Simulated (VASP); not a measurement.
# Ga: convergence, phonons at the zone centre

Ga, Cmce (no. 64), 4 atoms in the cell. LDA, zone-centre phonons; PAW potentials Ga_d (LDA set). VASP 6.6.1.

Wanted: optical modes within 5 cm⁻¹.

Geometry: relaxed with this functional.

POSCAR:
```
Ga
1.0
    2.2104880123     -3.7504763152      0.0000000000
    2.2104880123      3.7504763152      0.0000000000
    0.0000000000      0.0000000000      4.4425120054
Ga
4
Direct
    0.3440171995      0.6559828005      0.4155475649
    0.1559828005      0.8440171995      0.9155475649
    0.6559828005      0.3440171995      0.5844524351
    0.8440171995      0.1559828005      0.0844524351
```

The series start from Plane-wave cutoff (eV): 370; k mesh: 8x8x6; Smearing width (eV): 0.2; Precision mode: Accurate; Projectors in real space: False. Each series keeps the choices made before it, and each single choice may use up half of a tolerance.

## Plane-wave cutoff (eV)

| Plane-wave cutoff (eV) | Optical modes, largest deviation (cm⁻¹) | SCF iterations | Time (s) |
|---|---|---|---|
| 230 | 11.9 | 63 | 44 |
| 280 | 2.5 | 62 | 52 |
| 370 | 3.2 | 64 | 95 |
| 430 | 6.1 | 64 | 113 |
| 510 (reference) | 0.0 | 64 | 125 |

Chosen: 510; the next looser run is off by more than half of the tolerance, so convergence isn't shown beyond this value.

## k mesh

| k mesh | Optical modes, largest deviation (cm⁻¹) | SCF iterations |
|---|---|---|
| 4x4x2 | 127.3 | 65 |
| 4x4x4 | 24.4 | 61 |
| 6x6x4 | 10.4 | 62 |
| 8x8x6 | 22.1 | 64 |
| 10x10x8 | 9.9 | 63 |
| 14x14x12 (reference) | 0.0 | 64 |

Chosen: 14x14x12; the next looser run is off by more than half of the tolerance, so convergence isn't shown beyond this value.

## Smearing width (eV)

| Smearing width (eV) | Optical modes, largest deviation (cm⁻¹) | SCF iterations |
|---|---|---|
| 0.2 | 0.0 | 64 |
| 0.1 | 2.1 | 64 |
| 0.05 | 4.6 | 64 |
| 0.3 | 2.4 | 64 |

Chosen: 0.2.

These runs use the 14 × 14 × 12 mesh, and narrower widths need denser meshes.

## Precision mode

| Precision mode | Optical modes, largest deviation (cm⁻¹) | SCF iterations |
|---|---|---|
| Accurate | 0.0 | 64 |
| Normal | 1.8 | 64 |
| Single | 5.6 | 64 |

Chosen: Normal; it ran faster than the first row here, though the host's load varied.

## Projectors in real space

| Projectors in real space | Optical modes, largest deviation (cm⁻¹) | SCF iterations | Time (s) |
|---|---|---|---|
| False | 0.0 | 64 | 424 |
| Auto | 2.8 | 64 | 442 |

Chosen: False.

## All choices together

| Input | Optical modes, largest deviation (cm⁻¹) |
|---|---|
| program defaults, k mesh 4x4x4 (naive) | 27.4 |
| chosen settings | 1.8 |
| reference settings throughout | 0.0 |

The chosen settings stay within the tolerance of the reference run, but the reference itself isn't shown to be converged in: Plane-wave cutoff (eV), k mesh.

Values of the reference run: Optical modes: 61.91, 97.82, 100.6, 113, 157.7, 188.8, 195.4, 216.9, 246.1 cm⁻¹.

## The input

INCAR:
```
PREC = Normal
ENCUT = 510
EDIFF = 1E-7
ISMEAR = 1
SIGMA = 0.2
LREAL = False
LASPH = True
ALGO = Normal
NELM = 120
LWAVE = False
LCHARG = False
GGA = CA
IBRION = 6
NFREE = 2
POTIM = 0.015
NSW = 1
ISIF = 2
KPAR = 4
```

KPOINTS:
```
Automatic mesh
0
Gamma
  14 14 12
  0 0 0
```

Commands:
```
cat potpaw_LDA.64/Ga_d/POTCAR > POTCAR
mpirun -np 4 vasp_std > vasp.out
```

Limits: smearing widths are judged against 0.2 eV, not against zero width; the cell was relaxed beforehand at a higher cutoff and on a dense mesh; whether these settings would do for relaxing it wasn't tried.

The chosen input took VASP 6.6.1 424 s on 4 cores (Intel Xeon 6975P-C (Granite Rapids)), a shared host.

## An input that fails: a tiny displacement with a loose SCF threshold

It runs to its end, but against the unchanged starting input it is off by 399.6 cm⁻¹ in the optical modes.

Changes against the starting input:
```
- EDIFF = 1e-07
- POTIM = 0.015
+ EDIFF = 0.01
+ POTIM = 0.002
```
